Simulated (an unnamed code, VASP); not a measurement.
# Cross-check of AlP between VASP and the unnamed code

One calculation is typed for both programs; each brings its own data sets. How far apart do they land? The cell is taken from a series of runs on this material, whose earlier steps may have relaxed, scaled, displaced or heated it; both programs get it as it stands.

Calculated with the unnamed code; plane waves, with VASP 6.6.1 beside it; LDA.

## (1) The starting structure

Symmetry: F-43m, No. 216, cubic system. Conventional cell: a = 5.434 Å, b = 5.434 Å, c = 5.434 Å, α = 90.00°, β = 90.00°, γ = 90.00°. Nearest to Al lie 4 P at 2.35 Å. P has 4 Al at 2.35 Å nearest. Farther neighbours are not listed.

## (2) VASP: zone-centre phonons, LDA, pair 1

Second derivatives magnify differences that forces hide, and they need a tight electronic threshold.

Lines of VASP's logs that name or quote its potential files are left out.

INCAR

```
SYSTEM = AlP
PREC = Accurate
ENCUT = 500
EDIFF = 1E-08
NELM = 120
ISMEAR = 0
SIGMA = 0.01
LREAL = .FALSE.
ALGO = Normal
GGA = PW92
NBANDS = 10
LORBIT = 11
LWAVE = .FALSE.
LCHARG = .FALSE.
ISIF = 2
IBRION = 8
LEPSILON = .TRUE.
LASPH = .TRUE.
GGA_COMPAT = .FALSE.
EFERMI = MIDGAP
KPAR = 2
```

POSCAR

```
AlP
1.0
    0.0000000000      2.7169490114      2.7169490114
    2.7169490114      0.0000000000      2.7169490114
    2.7169490114      2.7169490114      0.0000000000
Al P
1 1
Direct
    0.0000000000      0.0000000000      0.0000000000
    0.7500000000      0.7500000000      0.7500000000
```

KPOINTS

```
Automatic mesh
0
Gamma
12 12 12
0 0 0
```

PAW data sets: Al and P (LDA family, release 64).

Started as:

```sh
$ mpirun -np 2 vasp_std
```

Numbers of over 12 decimals in the logs are rounded to 6 here.

The program printed:

```text
[banner, memory and clock lines left out]
running    2 mpi-ranks, on    1 nodes
 distrk:  each k-point on    1 cores,    2 groups
 distr:  one band on    1 cores,    1 groups

 POSCAR found type information on POSCAR AlP
 POSCAR found :  2 types and       2 ions
|                                                                             |
|               ----> ADVICE to this user running VASP <----                  |
|                                                                             |
|     You enforced a specific xc type in the INCAR file but a different       |
|     [... a line on the potential file left out ...]
|     I HOPE YOU KNOW WHAT YOU ARE DOING!                                     |
|                                                                             |

 LDA part: xc-table for (Slater(with rela. corr.)+PW92), standard interpolation
 POSCAR, INCAR and KPOINTS ok, starting setup
 FFT: planning ... GRIDC
 FFT: planning ... GRID_SOFT
 FFT: planning ... GRID
 WAVECAR not read
 entering main loop
       N       E                     dE             d eps       ncg     rms          rms(c)
DAV:   1     0.101887135762E+02    0.10189E+02   -0.31287E+03  1480   0.597E+02
DAV:   2    -0.110240441061E+02   -0.21213E+02   -0.20184E+02  1964   0.908E+01
DAV:   3    -0.118416372178E+02   -0.81759E+00   -0.81658E+00  1830   0.178E+01
DAV:   4    -0.118475926804E+02   -0.59555E-02   -0.59549E-02  1794   0.179E+00
DAV:   5    -0.118476628841E+02   -0.70204E-04   -0.70202E-04  1760   0.179E-01    0.469E+00
DAV:   6    -0.114797607078E+02    0.36790E+00   -0.73469E-01  1608   0.337E+00    0.293E+00
DAV:   7    -0.114139208789E+02    0.65840E-01   -0.23318E-01  1812   0.204E+00    0.146E+00
DAV:   8    -0.114088494768E+02    0.50714E-02   -0.17823E-02  1546   0.660E-01    0.186E-01
DAV:   9    -0.114086869964E+02    0.16248E-03   -0.11820E-03  1582   0.186E-01    0.573E-02
DAV:  10    -0.114087002532E+02   -0.13257E-04   -0.42054E-05  1678   0.366E-02    0.175E-02
DAV:  11    -0.114087023419E+02   -0.20888E-05   -0.46576E-06  1730   0.124E-02    0.130E-02
DAV:  12    -0.114087021102E+02    0.23171E-06   -0.15327E-06  1596   0.534E-03    0.229E-03
DAV:  13    -0.114087021013E+02    0.89175E-08   -0.58927E-08  1618   0.139E-03
   1 F= -.11408702E+02 E0= -.11408702E+02  d E =0.000000E+00
 Linear response reoptimize wavefunctions to high precision
DAV:   1    -0.114087021003E+02    0.10114E-08   -0.38854E-09  1598   0.335E-04
DAV:   2    -0.114087021003E+02   -0.15348E-10   -0.37853E-11   822   0.464E-05
 Linear response G [H, r] |phi>, progress :
  Direction:   1
       N       E                     dE             d eps       ncg     rms
RMM:   1    -0.440472442488E+02   -0.44047E+02   -0.34766E+01  3716   0.437E+01
RMM:   2    -0.322343276888E+02    0.11813E+02   -0.55409E+00  2396   0.122E+01
RMM:   3    -0.321049493088E+02    0.12938E+00   -0.33755E-01  2419   0.209E+00
RMM:   4    -0.320839929806E+02    0.20956E-01   -0.21871E-02  2513   0.326E-01
RMM:   5    -0.320824938910E+02    0.14991E-02   -0.46612E-03  2520   0.563E-02
RMM:   6    -0.320820941027E+02    0.39979E-03   -0.58140E-04  2586   0.111E-02
RMM:   7    -0.320820458825E+02    0.48220E-04   -0.97692E-05  2567   0.216E-03
RMM:   8    -0.320820341207E+02    0.11762E-04    0.11370E-05  2636   0.492E-04
RMM:   9    -0.320820350563E+02   -0.93564E-06    0.39643E-06  2118   0.135E-04
RMM:  10    -0.320820350522E+02    0.41082E-08    0.17080E-06  1617   0.678E-05
RMM:  11    -0.320820350461E+02    0.61078E-08    0.73729E-07  1304   0.568E-05
RMM:  12    -0.320820350479E+02   -0.18308E-08    0.39112E-07  1102   0.563E-05
RMM:  13    -0.320820350469E+02    0.97012E-09    0.43929E-07   890   0.562E-05
RMM:  14    -0.320820350473E+02   -0.37377E-09    0.10290E-06   791   0.561E-05
 Linear response G [H, r] |phi>, progress :
  Direction:   2
       N       E                     dE             d eps       ncg     rms
RMM:   1    -0.431430688461E+02   -0.43143E+02   -0.56723E+01  3681   0.421E+01
RMM:   2    -0.334180452657E+02    0.97250E+01   -0.45315E+00  2385   0.113E+01
RMM:   3    -0.333131271117E+02    0.10492E+00   -0.30604E-01  2414   0.186E+00
RMM:   4    -0.332926643653E+02    0.20463E-01   -0.21439E-02  2505   0.297E-01
RMM:   5    -0.332911687289E+02    0.14956E-02   -0.46363E-03  2517   0.520E-02
RMM:   6    -0.332907700810E+02    0.39865E-03   -0.58087E-04  2591   0.103E-02
RMM:   7    -0.332907224934E+02    0.47588E-04   -0.10648E-04  2584   0.203E-03
RMM:   8    -0.332907123861E+02    0.10107E-04   -0.29994E-05  2641   0.463E-04
RMM:   9    -0.332907121951E+02    0.19098E-06    0.41044E-07  2068   0.132E-04
RMM:  10    -0.332907121917E+02    0.34263E-08   -0.24641E-06  1611   0.696E-05
RMM:  11    -0.332907121918E+02   -0.12663E-09   -0.30794E-07  1321   0.595E-05
RMM:  12    -0.332907121919E+02   -0.82210E-10   -0.12498E-06  1114   0.594E-05
[...]
RMM:   5    -0.205551940279E+02   -0.26230E-04   -0.80911E-05  2465   0.588E-02
RMM:   6    -0.205551962545E+02   -0.22267E-05   -0.27805E-06  2555   0.121E-02
RMM:   7    -0.205551964709E+02   -0.21644E-06   -0.51893E-08  2568   0.240E-03
RMM:   8    -0.205551964964E+02   -0.25486E-07    0.60435E-08  2532   0.572E-04
RMM:   9    -0.205551965474E+02   -0.51016E-07    0.12274E-06  2175   0.164E-04
[...]
RMM:   1    -0.872380128364E+00   -0.87238E+00   -0.35958E+00 12877   0.331E+00
RMM:   2    -0.902649348554E+00   -0.30269E-01   -0.13333E-02  9197   0.669E-01    0.145E+00
RMM:   3    -0.842951069377E+00    0.59698E-01   -0.42403E-02  9071   0.896E-01    0.743E-01
RMM:   4    -0.858338240860E+00   -0.15387E-01   -0.26205E-02  9230   0.737E-01    0.200E-01
RMM:   5    -0.872329456479E+00   -0.13991E-01   -0.10287E-03  9147   0.195E-01    0.502E-02
RMM:   6    -0.872557447316E+00   -0.22799E-03   -0.27462E-05  9552   0.327E-02    0.293E-02
RMM:   7    -0.872997527453E+00   -0.44008E-03   -0.34160E-06  9495   0.100E-02    0.171E-03
RMM:   8    -0.873027337517E+00   -0.29810E-04   -0.20934E-07  9853   0.237E-03    0.392E-04
RMM:   9    -0.873031522081E+00   -0.41846E-05   -0.11687E-08  9703   0.656E-04    0.321E-04
RMM:  10    -0.873032347013E+00   -0.82493E-06   -0.10126E-07  9129   0.127E-04    0.107E-04
RMM:  11    -0.873032178951E+00    0.16806E-06   -0.85773E-09  6851   0.490E-05    0.790E-06
 change of polarisation eV/A/(eV/A) component  1 :     1.629     0.436     0.263
 dielectric tensor                  component  1 :     8.351     1.966     1.188
 Linear response to external field, progress :
  Direction:   2
       N       E                     dE             d eps       ncg     rms          rms(c)
RMM:   1    -0.872372420199E+00   -0.87237E+00   -0.35957E+00 12879   0.331E+00
RMM:   2    -0.902649362053E+00   -0.30277E-01   -0.13334E-02  9195   0.669E-01    0.145E+00
RMM:   3    -0.842951753039E+00    0.59698E-01   -0.42401E-02  9073   0.896E-01    0.743E-01
RMM:   4    -0.858338344752E+00   -0.15387E-01   -0.26206E-02  9229   0.737E-01    0.200E-01
RMM:   5    -0.872329437037E+00   -0.13991E-01   -0.10288E-03  9146   0.195E-01    0.502E-02
RMM:   6    -0.872557545455E+00   -0.22811E-03   -0.27556E-05  9557   0.327E-02    0.293E-02
RMM:   7    -0.872997559462E+00   -0.44001E-03   -0.34291E-06  9493   0.100E-02    0.171E-03
RMM:   8    -0.873027360011E+00   -0.29801E-04   -0.20808E-07  9855   0.237E-03    0.392E-04
RMM:   9    -0.873031539236E+00   -0.41792E-05    0.13181E-08  9705   0.655E-04    0.320E-04
RMM:  10    -0.873032371747E+00   -0.83251E-06    0.41361E-08  9112   0.127E-04    0.105E-04
RMM:  11    -0.873032199344E+00    0.17240E-06    0.35783E-09  6865   0.484E-05    0.872E-06
 change of polarisation eV/A/(eV/A) component  2 :     0.341     1.629     0.298
 dielectric tensor                  component  2 :     1.540     8.351     1.344
 Linear response to external field, progress :
  Direction:   3
       N       E                     dE             d eps       ncg     rms          rms(c)
RMM:   1    -0.872362132595E+00   -0.87236E+00   -0.35956E+00 12875   0.331E+00
RMM:   2    -0.902649274816E+00   -0.30287E-01   -0.13338E-02  9195   0.669E-01    0.145E+00
RMM:   3    -0.842951877719E+00    0.59697E-01   -0.42404E-02  9071   0.896E-01    0.743E-01
RMM:   4    -0.858338447515E+00   -0.15387E-01   -0.26207E-02  9229   0.737E-01    0.200E-01
RMM:   5    -0.872329557713E+00   -0.13991E-01   -0.10288E-03  9148   0.195E-01    0.502E-02
RMM:   6    -0.872557520591E+00   -0.22796E-03   -0.27562E-05  9563   0.327E-02    0.293E-02
RMM:   7    -0.872997546200E+00   -0.44003E-03   -0.34340E-06  9495   0.100E-02    0.171E-03
RMM:   8    -0.873027367557E+00   -0.29821E-04   -0.20935E-07  9855   0.237E-03    0.391E-04
RMM:   9    -0.873031543785E+00   -0.41762E-05    0.76088E-09  9718   0.655E-04    0.320E-04
RMM:  10    -0.873032378892E+00   -0.83511E-06    0.50887E-09  9106   0.127E-04    0.105E-04
RMM:  11    -0.873032205428E+00    0.17346E-06   -0.19707E-08  6845   0.484E-05    0.877E-06
 change of polarisation eV/A/(eV/A) component  3 :     0.289     0.410     1.629
 dielectric tensor                  component  3 :     1.304     1.849     8.351
 Linear response DOF=           2
 Linear response progress:
  Degree of freedom:   1/  2
       N       E                     dE             d eps       ncg     rms          rms(c)
RMM:   1    -0.712029717376E-02   -0.71203E-02   -0.80639E-04 13309   0.572E-01
RMM:   2    -0.594414222896E-02    0.11762E-02   -0.49875E-04  8700   0.135E-01    0.686E-02
RMM:   3    -0.587666442935E-02    0.67478E-04   -0.35995E-05  9226   0.294E-02    0.403E-02
RMM:   4    -0.587318616433E-02    0.34783E-05   -0.35432E-05  8917   0.268E-02    0.615E-03
RMM:   5    -0.586231534597E-02    0.10871E-04    0.27174E-07  9319   0.626E-03    0.915E-04
RMM:   6    -0.586063294780E-02    0.16824E-05   -0.31368E-07  9514   0.106E-03    0.401E-04
RMM:   7    -0.585914178501E-02    0.14912E-05   -0.38005E-07  9449   0.381E-04    0.755E-05
RMM:   8    -0.585909859195E-02    0.43193E-07    0.25072E-08  9644   0.734E-05    0.296E-05
RMM:   9    -0.585909585562E-02    0.27363E-08   -0.15425E-08  9755   0.236E-05    0.286E-06
 first order change of Fermi-energy   0.92666E+00
 force on displaced ion       1 direction 1 : -10.289  -0.000  -0.000
 Born effective charge ion    1 direction 1 :   2.212   0.000   0.000
 Linear response progress:
  Degree of freedom:   2/  2
       N       E                     dE             d eps       ncg     rms          rms(c)
RMM:   1    -0.501875234332E-01   -0.50188E-01    0.39842E-02 13091   0.148E+00
RMM:   2    -0.490808465338E-01    0.11067E-02   -0.12488E-03  8671   0.215E-01    0.115E-01
RMM:   3    -0.493223869409E-01   -0.24154E-03   -0.17891E-04  8953   0.589E-02    0.611E-02
RMM:   4    -0.497776284938E-01   -0.45524E-03   -0.11050E-04  8974   0.446E-02    0.141E-02
RMM:   5    -0.497701164625E-01    0.75120E-05   -0.97636E-06  9338   0.136E-02    0.598E-03
RMM:   6    -0.497705110646E-01   -0.39460E-06   -0.33688E-07  9589   0.185E-03    0.516E-03
RMM:   7    -0.497739837773E-01   -0.34727E-05   -0.18917E-07  9383   0.106E-03    0.783E-04
RMM:   8    -0.497732506147E-01    0.73316E-06   -0.85694E-08  9703   0.199E-04    0.135E-04
RMM:   9    -0.497729623747E-01    0.28824E-06   -0.28150E-08  9505   0.673E-05    0.136E-05
RMM:  10    -0.497729887697E-01   -0.26395E-07   -0.36330E-09 10086   0.128E-05    0.936E-06
RMM:  11    -0.497730081809E-01   -0.19411E-07   -0.19358E-08  9668   0.566E-06    0.134E-06
RMM:  12    -0.497730036256E-01    0.45552E-08   -0.30839E-10  6756   0.320E-06    0.362E-07
 first order change of Fermi-energy  -0.92642E+00
 force on displaced ion       2 direction 1 : -10.288  -0.000  -0.000
 Born effective charge ion    2 direction 1 :  -2.214   0.000   0.000
 Born effective charges drift removed
 Linear response finished
```

Parts of OUTCAR (step 2):

```text
ion  position               nearest neighbor table
   1  0.000  0.000  0.000-   2 2.35   2 2.35   2 2.35   2 2.35
   2  0.750  0.750  0.750-   1 2.35   1 2.35   1 2.35   1 2.35

  LATTYP: Found a face centered cubic cell.
 ALAT       =     5.4338980228

 Subroutine GETGRP returns: Found 24 space group operations
 (whereof 24 operations were pure point group operations)

The static configuration has the point symmetry T_d .

 Found     72 irreducible k-points:

   k-points           NKPTS =     72   k-points in BZ     NKDIM =     72   number of bands    NBANDS=     10

   dimension x,y,z NGX =    28 NGY =   28 NGZ =   28
   dimension x,y,z NGXF=    56 NGYF=   56 NGZF=   56

   ENCUT  =  500.0 eV  36.75 Ry    6.06 a.u.   7.01  7.01  7.01*2*pi/ulx,y,z

   NELECT =       8.0000    total number of electrons

 k-points in reciprocal lattice and weights: Automatic mesh
   0.00000000  0.00000000  0.00000000       0.001
   0.08333333  0.00000000  0.00000000       0.005
   0.16666667  0.00000000  0.00000000       0.005
   0.25000000  0.00000000  0.00000000       0.005
   0.33333333  0.00000000  0.00000000       0.005
   0.41666667  0.00000000  0.00000000       0.005
   0.50000000  0.00000000  0.00000000       0.002
   0.08333333  0.08333333  0.00000000       0.003
   0.16666667  0.08333333  0.00000000       0.014
[...]
-0.33333333  0.50000000  0.16666667       0.007
  -0.25000000  0.50000000  0.25000000       0.003

 average (electrostatic) potential at core
       1 -73.1322       2 -83.6264

  Total        0.0009164      0.0009164      0.0009164     -0.0000000      0.0000000     -0.0000000
  in kB        0.0366026      0.0366026      0.0366026     -0.0000000      0.0000000     -0.0000000
  external PRESSURE =       0.0366026 kB  Pullay stress =       0.0000000 kB

  energy-cutoff  :      500.00
  volume of cell :       40.11
      direct lattice vectors                 reciprocal lattice vectors
     0.000000000  2.716949011  2.716949011    -0.184029953  0.184029953  0.184029953
     2.716949011  0.000000000  2.716949011     0.184029953 -0.184029953  0.184029953
     2.716949011  2.716949011  0.000000000     0.184029953  0.184029953 -0.184029953

 POSITION                                       TOTAL-FORCE (eV/Angst)
 -----------------------------------------------------------------------------------
      0.00000      0.00000      0.00000         0.000000      0.000000      0.000000
      4.07542      4.07542      4.07542        -0.000000     -0.000000     -0.000000
 -----------------------------------------------------------------------------------
    total drift:                                0.000000      0.000000     -0.000000

 MACROSCOPIC STATIC DIELECTRIC TENSOR (including local field effects in DFT)
 ------------------------------------------------------
           8.350568     0.000000    -0.000000
           0.000000     8.350568     0.000000
          -0.000000    -0.000000     8.350568
 ------------------------------------------------------

 PIEZOELECTRIC TENSOR (including local field effects)  for field in x, y, z        (C/m^2)
          XX          YY          ZZ          XY          YZ          ZX
  --------------------------------------------------------------------------------
  x     0.00000    -0.00000    -0.00000     0.00000     0.67889     0.00000
  y    -0.00000     0.00000    -0.00000     0.00000     0.00000     0.67889
  z     0.00000     0.00000     0.00000     0.67889     0.00000     0.00000

 BORN EFFECTIVE CHARGES (including local field effects) (in |e|, cummulative output)
 ---------------------------------------------------------------------------------
 ion    1
    1     2.21448    -0.00000    -0.00000
    2    -0.00000     2.21448    -0.00000
    3     0.00000     0.00000     2.21448
 ion    2
    1    -2.21448     0.00000     0.00000
    2     0.00000    -2.21448     0.00000
    3    -0.00000     0.00000    -2.21448

 Eigenvectors and eigenvalues of the dynamical matrix
 ----------------------------------------------------

   1 f  =   13.205246 THz    82.971009 2PiTHz  440.479602 cm-1    54.612486 meV
             X         Y         Z           dx          dy          dz
      0.000000  0.000000  0.000000     0.731090    0.000000    0.000000
      4.075424  4.075424  4.075424    -0.682282    0.000000    0.000000

   2 f  =   13.205246 THz    82.971009 2PiTHz  440.479602 cm-1    54.612486 meV
             X         Y         Z           dx          dy          dz
      0.000000  0.000000  0.000000    -0.000000   -0.731090    0.000000
      4.075424  4.075424  4.075424     0.000000    0.682282    0.000000

   3 f  =   13.205246 THz    82.971009 2PiTHz  440.479602 cm-1    54.612486 meV
             X         Y         Z           dx          dy          dz
      0.000000  0.000000  0.000000    -0.000000   -0.000000   -0.731090
      4.075424  4.075424  4.075424     0.000000    0.000000    0.682282

   4 f/i=    0.000566 THz     0.003556 2PiTHz    0.018878 cm-1     0.002341 meV
             X         Y         Z           dx          dy          dz
      0.000000  0.000000  0.000000    -0.399235   -0.536049   -0.137006
      4.075424  4.075424  4.075424    -0.427795   -0.574396   -0.146807

   5 f/i=    0.000566 THz     0.003556 2PiTHz    0.018878 cm-1     0.002341 meV
             X         Y         Z           dx          dy          dz
      0.000000  0.000000  0.000000    -0.489437    0.263382    0.395713
      4.075424  4.075424  4.075424    -0.524450    0.282223    0.424021

   6 f/i=    0.000566 THz     0.003556 2PiTHz    0.018878 cm-1     0.002341 meV
             X         Y         Z           dx          dy          dz
      0.000000  0.000000  0.000000    -0.258012    0.329832   -0.538654
      4.075424  4.075424  4.075424    -0.276470    0.353427   -0.577188

 MACROSCOPIC STATIC DIELECTRIC TENSOR IONIC CONTRIBUTION
 ------------------------------------------------------
           2.150221    -0.000000     0.000000
          -0.000000     2.150221    -0.000000
           0.000000    -0.000000     2.150221
 ------------------------------------------------------

 ELASTIC MODULI CONTR FROM IONIC RELAXATION (kBar)
 Direction    XX          YY          ZZ          XY          YZ          ZX
 --------------------------------------------------------------------------------
 XX          -0.0000      0.0000      0.0000     -0.0000      0.0000     -0.0000
 YY           0.0000     -0.0000     -0.0000     -0.0000     -0.0000      0.0000
 ZZ           0.0000     -0.0000     -0.0000      0.0000     -0.0000     -0.0000
 XY          -0.0000     -0.0000      0.0000   -276.0008      0.0000      0.0000
 YZ           0.0000     -0.0000     -0.0000      0.0000   -276.0008      0.0000
 ZX          -0.0000      0.0000     -0.0000      0.0000      0.0000   -276.0008
 --------------------------------------------------------------------------------

 PIEZOELECTRIC TENSOR IONIC CONTR  for field in x, y, z        (C/m^2)
          XX          YY          ZZ          XY          YZ          ZX
  --------------------------------------------------------------------------------
  x     0.00000    -0.00000    -0.00000     0.00000    -0.72489     0.00000
  y    -0.00000     0.00000    -0.00000     0.00000     0.00000    -0.72489
  z    -0.00000    -0.00000     0.00000    -0.72489    -0.00000     0.00000
```

(Part 1 of 3 ends here.)

[Lines on the potential files, build, host, timing and source positions are cut from VASP's logs without a mark.]

[Logs are printed without paths, hosts, clocks, repeated set-up lines and the standing remarks that a program may print on its own settings, such as how far it seeks lower states.]

[Hosts, paths, dates, database ids (printed as entryN), source tags and the programs' standing remarks are cut or masked in the printed files.]

[VASP runs that did not converge can be left out without a line of their own.]
